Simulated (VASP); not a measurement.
# SrTiO3 (Tausonite): gap on the k-mesh against volume scale, fitted and tested on a withheld row

System: SrTiO3 (Tausonite), 1 Sr, 1 Ti and 3 O in the cell, space group Pm-3m. From the study “SrTiO3 (Tausonite): structure and properties in VASP”.

Method: PBE; plane waves and PAW (Sr_sv, Ti_sv, O) (VASP 6.6.1). Settings shared by all rows: PAW datasets (Sr_sv, Ti_sv, O), PAW release PBE 64, 7×7×7 k-mesh, ENCUT 520 eV, ISMEAR 0, SIGMA 0.05 eV. The other levels ran on the cell relaxed with PBE, and without spin-orbit coupling unless named. Measured elastic constants soften with temperature, which the static lattice leaves out. Semilocal functionals usually underestimate gaps. No search among competing phases was made, and a listed structure need not be the one stable at ambient conditions. All values are for a static lattice at zero temperature.

The table, with one value held back:

```csv
volume scale,gap on the k-mesh (eV)
0.94,1.9843
0.96,1.9446
0.98,1.9040
1,1.8640
1.02,?
1.04,1.7840
1.06,1.7447
```

Q: Fit the rows given and predict the gap on the k-mesh at volume scale = 1.02.

**Law.** While the same band edges bound the gap, it moves smoothly with the deformation; a parabola in u = ln(V/1) holds the slope and its change. In symbols, E_g = c0 + c1 u + c2 u², with gap on the k-mesh in eV.

**Fit.** Least squares on 6 rows gives c0 = 1.86401, c1 = -2.00043 and c2 = -0.859031.

```csv
volume scale,u,computed,fit,computed − fit
0.94,-0.061875,1.9843,1.98450,-0.00020
0.96,-0.040822,1.9446,1.94424,0.00036
0.98,-0.020203,1.9040,1.90407,-0.00007
1,0,1.8640,1.86401,-0.00001
1.04,0.039221,1.7840,1.78423,-0.00023
1.06,0.058269,1.7447,1.74453,0.00017
```

The slope at u = 0 is -2 eV per unit of ln V, the volume deformation potential of the gap.

**Prediction.** At volume scale = 1.02, u = 0.019803, so the law predicts 1.82406 eV. The computed value is 1.8232 eV, 0.00086 below the prediction (under 0.1 % of it). The row lies between fitted rows, so this is an interpolation. The miss is 4.2 times the rms residual of the fit, 0.00021.

Measured cost of this study's runs, whether or not they are used above (VASP, SCF, PBE, SrTiO3, 5 atoms, k-mesh 7×7×7, cutoff 520 eV): 7 runs, 5.2 to 6.8 s each, on 4 MPI ranks of Intel Xeon 6975P-C (Granite Rapids), shared host.

[Lines on the potential files, build, host, timing and source positions are cut from VASP's logs without a mark.]

[Logs are printed without paths, hosts, clocks, repeated set-up lines and the standing remarks that a program may print on its own settings, such as how far it seeks lower states.]

[Hosts, paths, dates, database ids (printed as entryN), source tags and the programs' standing remarks are cut or masked in the printed files.]

[A measured line is paired with the nearest computed mode of its activity, which favours agreement.]

[In band tables of VASP the shares of atoms and orbitals are scaled to a sum of 1 inside the atoms' spheres.]
